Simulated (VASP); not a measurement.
# ScPd in VASP: a series of runs

ScPd is run at these levels: PBEsol; tasks: single point.

Everything below comes from runs of VASP 6.6.1. Logs are shortened: lines on timing, memory, paths and dates and some standing lists are left out, and cuts for length are marked.

## (1) The cell of the first run

It takes space group P4/mmm (No. 123, tetragonal). Conventional cell: a = 3.316 Å, b = 3.316 Å, c = 3.283 Å, α = 90.00°, β = 90.00°, γ = 90.00°. Sc (site symmetry 4/mmm) has 8 Pd at 2.86 Å and 6 Sc at 3.28 to 3.32 Å within 3.8 Å. Pd (site symmetry 4/mmm) has 8 Sc at 2.86 Å and 6 Pd at 3.28 to 3.32 Å within 3.8 Å.

## (2) Single point, PBEsol (equal xx and yy strain of +1 %)

INCAR

```
SYSTEM = ScPd
PREC = Accurate
ENCUT = 520
EDIFF = 1E-7
ISMEAR = -1
SIGMA = 0.05
LREAL = .False.
LASPH = .True.
NELM = 100
ALGO = Normal
ISIF = 2
LWAVE = .False.
LCHARG = .False.
GGA = PS
NBANDS = 18
```

KPOINTS

```
Automatic mesh
0
Gamma
  12 12 12
  0 0 0
```

POSCAR

```
ScPd
1.0
    3.3158300000      0.0000000000      0.0000000000
    0.0000000000      3.3158300000      0.0000000000
    0.0000000000      0.0000000000      3.2830000000
Sc Pd
1 1
Direct
    0.5000000000      0.5000000000      0.5000000000
    0.0000000000      0.0000000000      0.0000000000
```

Potentials or basis: VASP PAW PBE potentials, release 64 (Sc_sv, Pd).

Run with:

```bash
> cat potpaw_PBE.64/Sc_sv/POTCAR potpaw_PBE.64/Pd/POTCAR > POTCAR
> mpirun -np 1 vasp_std > vasp.out
```

OUTCAR:

```text
SYSTEM = ScPd
   PREC = Accurate
   ENCUT = 520
   EDIFF = 1E-7
   ISMEAR = -1
   LREAL = .False.
   LASPH = .True.
   NELM = 100
   ISIF = 2
   GGA = PS

 ion  position               nearest neighbor table
   1  0.500  0.500  0.500-   2 2.86   2 2.86   2 2.86   2 2.86   2 2.86   2 2.86   2 2.86   2 2.86

   2  0.000  0.000  0.000-   1 2.86   1 2.86   1 2.86   1 2.86   1 2.86   1 2.86   1 2.86   1 2.86

  LATTYP: Found a simple tetragonal cell.
 ALAT       =     3.3158300000
 C/A-ratio  =     0.9900990099

  Lattice vectors:

 A1 = (   3.3158300000,   0.0000000000,   0.0000000000)
 A2 = (   0.0000000000,   3.3158300000,   0.0000000000)
 A3 = (   0.0000000000,   0.0000000000,   3.2830000000)

Analysis of symmetry for initial positions (statically):
=====================================================================
 Subroutine PRICEL returns:
 Original cell was already a primitive cell.

 Routine SETGRP: Setting up the symmetry group for a
 simple tetragonal supercell.

 Subroutine GETGRP returns: Found 16 space group operations
 (whereof 16 operations were pure point group operations)
 out of a pool of 16 trial point group operations.

The static configuration has the point symmetry D_4h.

Analysis of symmetry for dynamics (positions and initial velocities):
=====================================================================
 Subroutine PRICEL returns:
 Original cell was already a primitive cell.

 Routine SETGRP: Setting up the symmetry group for a
 simple tetragonal supercell.

 Subroutine GETGRP returns: Found 16 space group operations
 (whereof 16 operations were pure point group operations)
 out of a pool of 16 trial point group operations.

The dynamic configuration has the point symmetry D_4h.

 Subroutine INISYM returns: Found 16 space group operations
 (whereof 16 operations are pure point group operations),
 and found     1 'primitive' translations

----------------------------------------------------------------------------------------

                                     Primitive cell

  volume of cell :      36.0957

  direct lattice vectors                    reciprocal lattice vectors
     3.315830000  0.000000000  0.000000000     0.301583616  0.000000000  0.000000000
     0.000000000  3.315830000  0.000000000     0.000000000  0.301583616  0.000000000
     0.000000000  0.000000000  3.283000000     0.000000000  0.000000000  0.304599452

  length of vectors
     3.315830000  3.315830000  3.283000000     0.301583616  0.301583616  0.304599452

  position of ions in fractional coordinates (direct lattice)
     0.500000000  0.500000000  0.500000000
     0.000000000  0.000000000  0.000000000

  ion indices of the primitive-cell ions
   primitive index   ion index
                 1           1
                 2           2

----------------------------------------------------------------------------------------

 KPOINTS: Automatic mesh

Automatic generation of k-mesh.
 Grid dimensions read from file:
 generate k-points for:   12   12   12

 Generating k-lattice:

  Cartesian coordinates                     Fractional coordinates (reciprocal lattice)
     0.025131968  0.000000000  0.000000000     0.083333333  0.000000000  0.000000000
     0.000000000  0.025131968  0.000000000     0.000000000  0.083333333  0.000000000
     0.000000000  0.000000000  0.025383288     0.000000000  0.000000000  0.083333333

  Length of vectors
     0.025131968  0.025131968  0.025383288

  Shift w.r.t. Gamma in fractional coordinates (k-lattice)
     0.000000000  0.000000000  0.000000000

 Subroutine IBZKPT returns following result:
 ===========================================

 Found    196 irreducible k-points:

 Following reciprocal coordinates:
            Coordinates               Weight
  0.000000  0.000000  0.000000      1.000000
  0.083333  0.000000  0.000000      4.000000
  0.166667  0.000000  0.000000      4.000000
  0.250000  0.000000  0.000000      4.000000
  0.333333  0.000000  0.000000      4.000000
  0.416667  0.000000  0.000000      4.000000
[... 16 lines left out ...]
  0.333333  0.333333  0.000000      4.000000
  0.416667  0.333333  0.000000      8.000000
 [... further k-points ...]
   k-points           NKPTS =    196   k-points in BZ     NKDIM =    196   number of bands    NBANDS=     18
   number of dos      NEDOS =    301   number of ions     NIONS =      2
   total plane-waves  NPLWV =  18816
   dimension x,y,z NGX =    28 NGY =   28 NGZ =   24
   dimension x,y,z NGXF=    56 NGYF=   56 NGZF=   48
   ions per type =               1   1
   NGX,Y,Z   is equivalent  to a cutoff of  14.04, 14.04, 12.15 a.u.
   NGXF,Y,Z  is equivalent  to a cutoff of  28.08, 28.08, 24.31 a.u.
 SYSTEM =  ScPd
   PREC   = accura    normal or accurate (medium, high low for compatibility)
   ISTART =      0    job   : 0-new  1-cont  2-samecut
   ICHARG =      2    charge: 1-file 2-atom 10-const
   ISPIN  =      1    spin polarized calculation?
   LNONCOLLINEAR =      F non collinear calculations
   LSORBIT =      F    spin-orbit coupling
   LASPH  =      T    aspherical Exc in radial PAW
   ENCUT  =  520.0 eV  38.22 Ry    6.18 a.u.   6.17  6.17  6.10*2*pi/ulx,y,z
   NELM   =    100;   NELMIN=  2; NELMDL= -5     # of ELM steps
   EDIFF  = 0.1E-06   stopping-criterion for ELM
   LREAL  =      F    real-space projection
   EDIFFG = 0.1E-05   stopping-criterion for IOM
   NSW    =      0    number of steps for IOM
   IBRION =     -1    ionic relax: 0-MD 1-quasi-New 2-CG
   NFREE  =      0    steps in history (QN), initial steepest desc. (CG)
   ISIF   =      2    stress and relaxation
   ISYM   =      2    0-nonsym 1-usesym 2-fastsym
   POTIM  = 0.5000    time-step for ionic-motion
   TEBEG  =    0.0;   TEEND  =   0.0 temperature during run
   PSTRESS=    0.0 pullay stress
   NELECT =      21.0000    total number of electrons
   NUPDOWN=      -1.0000    fix difference up-down
   EMIN   =  10.00;   EMAX   =-10.00  energy-range for DOS
   EFERMI =   0.00;   METHOD = LEGACY
   ISMEAR =    -1;   SIGMA  =   0.05  broadening in eV -4-tet -1-fermi 0-gaus
   EFERMI_NEDOS =   21; number of points for ismear=-14 and -15
   IALGO  =     38    algorithm
   IMIX   =      4    mixing-type and parameters
     AMIX     =   0.40;   BMIX     =  1.00
     AMIX_MAG =   1.60;   BMIX_MAG =  1.00
  volume/ion in A,a.u.               =      18.05       121.79
  Fermi-wavevector in a.u.,A,eV,Ry     =   1.366667  2.582627 25.412682  1.867779
  Thomas-Fermi vector in A             =   2.492788
   LORBIT       =      0    0 simple, 1 ext, 2 COOP (PROOUT), +10 PAW based schemes
   GGA     = PS    functional components
   LHFCALC =     F    Hartree Fock is set to
   AEXX    =    0.0000 exact exchange contribution
   IVDW    =     0    specifies the selected vdW correction
   LEPSILON=     F    determine dielectric tensor
   LRPA    =     F    only Hartree local field effects (RPA)
 non-spin polarized calculation
  energy-cutoff  :      520.00
  volume of cell :       36.10
 maximum number of plane-waves:       992
 NGX is ok and might be reduce to    28
   NGX = 13   NGY = 13   NGZ = 13

 number of electron      21.0000002 magnetization

 Free energy of the ion-electron system (eV)
  ---------------------------------------------------
  ext. energy  EPLUGINS =         0.00000000
  ---------------------------------------------------
  free energy    TOTEN  =       -14.33738237 eV

  energy without entropy =      -14.32542321  energy(sigma->0) =      -14.33140279

 E-fermi :   7.0764     XC(G=0): -11.7596

 val. band max:        7.0747998212   @ k =   0.5000   0.1667   0.5000
 cond. band min:       7.0771810241   @ k =   0.4167   0.2500   0.5000
 fundamental gap:      0.0023812029
 Fermi energy:         7.0764033973

 k-point     1 :       0.0000    0.0000    0.0000
  band No.  band energies     occupation
      1     -42.6097      2.00000
      2     -21.2277      2.00000
      3     -21.2277      2.00000
      4     -21.2205      2.00000
      5       0.3621      2.00000
      6       2.4975      2.00000
[... 10 lines left out ...]
     17      14.4592      0.00000
     18      14.7339      0.00000

 k-point     2 :       0.0833    0.0000    0.0000
  band No.  band energies     occupation
      1     -42.6085      2.00000
      2     -21.2415      2.00000
      3     -21.2270      2.00000
      4     -21.2197      2.00000
      5       0.4794      2.00000
      6       2.5405      2.00000
[... 10 lines left out ...]
     17      14.8003      0.00000
     18      15.0627      0.00000

 k-point     3 :       0.1667    0.0000    0.0000
  band No.  band energies     occupation
      1     -42.6051      2.00000
      2     -21.2787      2.00000
      3     -21.2248      2.00000
      4     -21.2175      2.00000
      5       0.8206      2.00000
      6       2.6507      2.00000
[... 10 lines left out ...]
     17      15.6698      0.00000
     18      15.9127      0.00000

 k-point     4 :       0.2500    0.0000    0.0000
  band No.  band energies     occupation
      1     -42.6006      2.00000
      2     -21.3292      2.00000
      3     -21.2218      2.00000
      4     -21.2145      2.00000
      5       1.3477      2.00000
      6       2.8133      2.00000
[... 375 lines left out ...]
      4     -21.1986      2.00000
      5       2.7209      2.00000
      6       2.8501      2.00000
[... 10 lines left out ...]
     17      16.2477      0.00000
     18      17.0737      0.00000

 k-point    23 :       0.3333    0.3333    0.0000
  band No.  band energies     occupation
      1     -42.5837      2.00000
      2     -21.3618      2.00000
      3     -21.3537      2.00000
      4     -21.1982      2.00000
      5       2.4666      2.00000
      6       2.8537      2.00000
[... 10 lines left out ...]
     17      14.5303      0.00000
     18      17.6486      0.00000

 k-point    24 :       0.4167    0.3333    0.0000
  band No.  band energies     occupation
      1     -42.5807      2.00000
      2     -21.3913      2.00000
      3     -21.3524      2.00000
      4     -21.1950      2.00000
      5       2.5341      2.00000
      6       2.7223      2.00000
[... 10 lines left out ...]
     17      14.8343      0.00000
     18      16.5805      0.00000

 [... further k-points ...]
[... 5 lines left out ...]
  --------------------------------------------------------------------------------------
  -------------------------------------------------------------------------------------
  Total       -0.8971587     -0.8971587     -0.7497931      0.0000000      0.0000000      0.0000000
  in kB      -39.8221284    -39.8221284    -33.2810192      0.0000000      0.0000000      0.0000000
  external PRESSURE =     -37.6417587 kB  Pullay stress =       0.0000000 kB

 VOLUME and BASIS-vectors are now :
 -----------------------------------------------------------------------------
  energy-cutoff  :      520.00
  volume of cell :       36.10
      direct lattice vectors                 reciprocal lattice vectors
     3.315830000  0.000000000  0.000000000     0.301583616  0.000000000  0.000000000
     0.000000000  3.315830000  0.000000000     0.000000000  0.301583616  0.000000000
     0.000000000  0.000000000  3.283000000     0.000000000  0.000000000  0.304599452

 POSITION                                       TOTAL-FORCE (eV/Angst)
 -----------------------------------------------------------------------------------
      1.65792      1.65792      1.64150         0.000000      0.000000      0.000000
      0.00000      0.00000      0.00000         0.000000      0.000000      0.000000
 -----------------------------------------------------------------------------------
    total drift:                                0.000000      0.000000      0.000000

  FREE ENERGIE OF THE ION-ELECTRON SYSTEM (eV)
  ---------------------------------------------------
  free  energy   TOTEN  =       -14.3373823712 eV

  energy  without entropy=      -14.3254232085  energy(sigma->0) =      -14.33140279
```

Wall time 46 s (1 thread of Intel Xeon 6975P-C (Granite Rapids), shared host); peak memory 0.26 GiB.

What came out:

```
Free energy            : -14.3374 eV
Pressure               : -3.8 GPa
Band gap on the k mesh : zero (an odd number of electrons leaves a band half filled)
```

Stress tensor (GPa, compression positive):
```
-3.98  0.00  0.00
 0.00 -3.98  0.00
 0.00  0.00 -3.33
```

Levels at points of the mesh, in eV from the Fermi level:
```csv
k point,band 8,band 9,band 10,band 11,band 12,band 13
"(0.00, 0.00, 0.00)",-2.82,-2.78,-2.78,1.11,1.18,3.20
"(0.50, 0.00, 0.00)",-3.05,-3.02,-2.51,-0.76,0.03,1.30
"(0.50, 0.50, 0.00)",-3.51,-1.96,-0.60,0.56,0.56,1.55
"(0.00, 0.00, 0.50)",-3.09,-2.97,-2.54,-0.65,0.07,1.28
"(0.50, 0.00, 0.50)",-3.57,-1.93,-0.53,0.62,0.63,1.65
"(0.50, 0.50, 0.50)",-1.92,-1.88,-1.10,-1.10,-1.06,3.57
```

Caveat: the cell differs from its parent crystal (equal xx and yy strain of +1 %); the PAW data sets were made with another functional, which shifts forces and pressure a little.

## (3) Single point, PBEsol (equal xx and yy strain of +2 %)

INCAR

```
SYSTEM = ScPd
  PREC = Accurate
  ENCUT = 520
  EDIFF = 1E-6
  ISMEAR = -1
  SIGMA = 0.05
  LREAL = .False.
  LASPH = .True.
  NELM = 60
  ALGO = Normal
  ISIF = 2
  LWAVE = .False.
  LCHARG = .False.
  GGA = PS
  NBANDS = 18
```

KPOINTS

```
regular mesh
0
Gamma
  12 12 12
  0 0 0
```

POSCAR

```
ScPd
1.0
    3.3486600000      0.0000000000      0.0000000000
    0.0000000000      3.3486600000      0.0000000000
    0.0000000000      0.0000000000      3.2830000000
Sc Pd
1 1
Direct
    0.5000000000      0.5000000000      0.5000000000
    0.0000000000      0.0000000000      0.0000000000
```

Potentials or basis: VASP PAW PBE potentials, release 64 (Sc_sv, Pd).

Run with:

```bash
> cat potpaw_PBE.64/Sc_sv/POTCAR potpaw_PBE.64/Pd/POTCAR > POTCAR
> mpirun -np 1 vasp_std > vasp.out
```

Run time: 43 s. Hardware: 1 thread of Intel Xeon 6975P-C (Granite Rapids), shared host; peak memory 0.26 GiB.

It converged, with:

| Item | Value |
| --- | --- |
| Free energy | -14.3148 eV |
| Pressure | -5.8 GPa |
| Band gap on the k mesh | zero (an odd number of electrons leaves a band half filled) |

Stress tensor (GPa, compression positive):
```
-6.21  0.00  0.00
 0.00 -6.21  0.00
 0.00  0.00 -5.00
```

Levels at points of the mesh, in eV from the Fermi level:
```tsv
k point	band 7	band 8	band 9	band 10	band 11	band 12	band 13	band 14
(0.00, 0.00, 0.00)	-4.46	-2.79	-2.71	-2.71	1.06	1.18	3.12	3.13
(0.50, 0.00, 0.00)	-3.03	-3.00	-2.96	-2.46	-0.81	0.04	1.26	1.41
(0.50, 0.50, 0.00)	-3.40	-3.40	-1.95	-0.65	0.50	0.50	1.46	2.98
(0.00, 0.00, 0.50)	-3.05	-3.05	-2.90	-2.50	-0.59	0.11	1.23	1.23
(0.50, 0.00, 0.50)	-3.51	-3.50	-1.90	-0.50	0.62	0.63	1.64	2.92
(0.50, 0.50, 0.50)	-3.80	-1.91	-1.84	-1.07	-1.07	-1.00	3.47	3.54
```

Caveat: the cell differs from its parent crystal (equal xx and yy strain of +2 %); the PAW data sets were made with another functional, which shifts forces and pressure a little.

## (4) Single point, PBEsol (18.75 Å³/atom)

INCAR

```
PREC     = Accurate       # precision mode
ENCUT    = 500            # plane-wave cutoff, eV
EDIFF    = 1E-6           # SCF threshold, eV
ISMEAR   = -1             # smearing method
SIGMA    = 0.05           # smearing width, eV
LREAL    = False          # projectors in reciprocal space
LASPH    = True           # aspherical terms in the spheres
NELM     = 120            # most SCF steps
ALGO     = Normal         # electronic algorithm
ISIF     = 2              # what is computed and relaxed
LWAVE    = False          # write WAVECAR
LCHARG   = False          # write CHGCAR
GGA      = PS             # functional
NBANDS   = 18             # bands
GGA_COMPAT= False
```

KPOINTS

```
regular mesh
0
Gamma
  12 12 12
```

POSCAR

```
ScPd
1.0
    3.3473888960      0.0000000000      0.0000000000
    0.0000000000      3.3473888960      0.0000000000
    0.0000000000      0.0000000000      3.3473888960
Sc Pd
1 1
Direct
    0.5000000000      0.5000000000      0.5000000000
    0.0000000000      0.0000000000      0.0000000000
```

Run with:

```bash
> cat potpaw_PBE.64/Sc_sv/POTCAR potpaw_PBE.64/Pd/POTCAR > POTCAR
> mpirun -np 1 vasp_std > vasp.out
```

It used 59 s of CPU time on 1 thread of AMD EPYC 7R13 Processor (Zen 3), on a shared host.

The run converged. Its results:

```yaml
Free_energy: -14.2880 eV
Pressure: -7.5 GPa
Band_gap_on_the_k_mesh: zero (an odd number of electrons leaves a band half filled)
```

Levels at points of the mesh, in eV from the Fermi level:
| k point | band 8 | band 9 | band 10 | band 11 | band 12 | band 13 |
| --- | --- | --- | --- | --- | --- | --- |
| (0.00, 0.00, 0.00) | -2.68 | -2.68 | -2.68 | 1.11 | 1.11 | 3.06 |
| (0.50, 0.00, 0.00) | -2.95 | -2.92 | -2.43 | -0.75 | 0.09 | 1.29 |
| (0.50, 0.50, 0.00) | -3.39 | -1.88 | -0.55 | 0.58 | 0.58 | 1.55 |
| (0.50, 0.50, 0.50) | -1.84 | -1.84 | -1.01 | -1.01 | -1.01 | 3.43 |

Caveat: the cell differs from its parent crystal (volume scaled by 1.06); the PAW data sets were made with another functional, which shifts forces and pressure a little.

## (5) Single point, PBEsol (16.63 Å³/atom)

INCAR

```
PREC = Accurate ; ENCUT = 500
EDIFF = 1E-6 ; ISMEAR = -1
SIGMA = 0.05 ; LREAL = False
LASPH = True ; NELM = 120
ALGO = Normal ; ISIF = 2
LWAVE = False ; LCHARG = False
GGA = PS ; NBANDS = 18
GGA_COMPAT = False
```

KPOINTS is that of step 4.

POSCAR

```
ScPd
1.0
    3.2159811949      0.0000000000      0.0000000000
    0.0000000000      3.2159811949      0.0000000000
    0.0000000000      0.0000000000      3.2159811949
Sc Pd
1 1
Direct
    0.5000000000      0.5000000000      0.5000000000
    0.0000000000      0.0000000000      0.0000000000
```

Run with:

```bash
> cat potpaw_PBE.64/Sc_sv/POTCAR potpaw_PBE.64/Pd/POTCAR > POTCAR
> mpirun -np 1 vasp_std > vasp.out
```

Run time: 43 s. Hardware: 1 thread of Intel Xeon 8259CL, shared host; peak memory 0.18 GiB.

It converged, with:

```
Free energy            : -14.3157 eV
Pressure               : 6.8 GPa
Band gap on the k mesh : zero (an odd number of electrons leaves a band half filled)
```

Levels at points of the mesh, in eV from the Fermi level:
```csv
k point,band 8,band 9,band 10,band 11,band 12,band 13
"(0.00, 0.00, 0.00)",-3.04,-3.04,-3.04,1.23,1.23,3.52
"(0.50, 0.00, 0.00)",-3.34,-3.17,-2.73,-0.66,-0.08,1.37
"(0.50, 0.50, 0.00)",-3.91,-2.07,-0.56,0.68,0.68,1.76
"(0.50, 0.50, 0.50)",-2.03,-2.03,-1.28,-1.28,-1.28,3.94
```

Caveat: the cell differs from its parent crystal (volume scaled by 0.94); the PAW data sets were made with another functional, which shifts forces and pressure a little.

## (6) The runs side by side

```csv
cell,cutoff (eV),gap on the mesh (eV),pressure (GPa)
"a = 3.316, b = 3.316, c = 3.283 Å, 2 atoms",520,none,-3.8
"a = 3.349, b = 3.349, c = 3.283 Å, 2 atoms",520,none,-5.8
"a = 3.347 Å, 2 atoms",500,none,-7.5
"a = 3.216 Å, 2 atoms",500,none,6.8
```

Alike in all rows: task single point; level PBEsol; potentials or basis VASP PAW PBE potentials, release 64 (Sc_sv, Pd); no spin polarisation; k mesh 12 × 12 × 12; smearing fermi-dirac 0.05 eV.

Caveats: the PAW data sets were made with another functional, which shifts forces and pressure a little.

Absolute energies hang on the potentials; compare differences alone.
